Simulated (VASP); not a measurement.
ThIn3, 4 atoms in the cell. The structure is cubic, space group Pm-3m (No. 221). The conventional cell has a = 4.960 Å, b = 4.960 Å, c = 4.960 Å, α = 90.00°, β = 90.00°, γ = 90.00°. Th (site symmetry m-3m) is surrounded by 12 In at 3.51 Å. In (site symmetry 4/mmm) is surrounded by 4 Th at 3.51 Å and 8 In at 3.51 Å. 

| Item | Value |
| --- | --- |
| Program | VASP 6.6.1 |
| Task | electric field gradients |
| Functional | PBE |
| Potentials or basis | VASP PAW PBE potentials, release 64 (Th, In_d) |
| Cutoff | 520 eV |
| k mesh | 7 × 7 × 7 |
| Occupations | fermi-dirac, width 0.03 eV |
| Spin | no spin polarisation |
| Dipole correction | no |
| Further INCAR settings | ALGO = Fast; EDIFF = 1e-08; NBANDS = 34 |

Potentials or basis: VASP PAW PBE potentials, release 64 (Th, In_d).

Run with:

```sh
$ cat potpaw_PBE.64/Th/POTCAR potpaw_PBE.64/In_d/POTCAR > POTCAR
$ mpirun -np 1 vasp_std > vasp.out
```

Hardware: 1 thread of AMD EPYC 7R43 64-Core Processor (Zen 3), with other jobs on the host.

Estimate the wall time of this run.

Wall time 6.6 min on 1 thread of AMD EPYC 7R43 64-Core Processor (Zen 3), on a shared host, peak memory 0.27 GiB. Counts: scf iterations 61, k points 20.
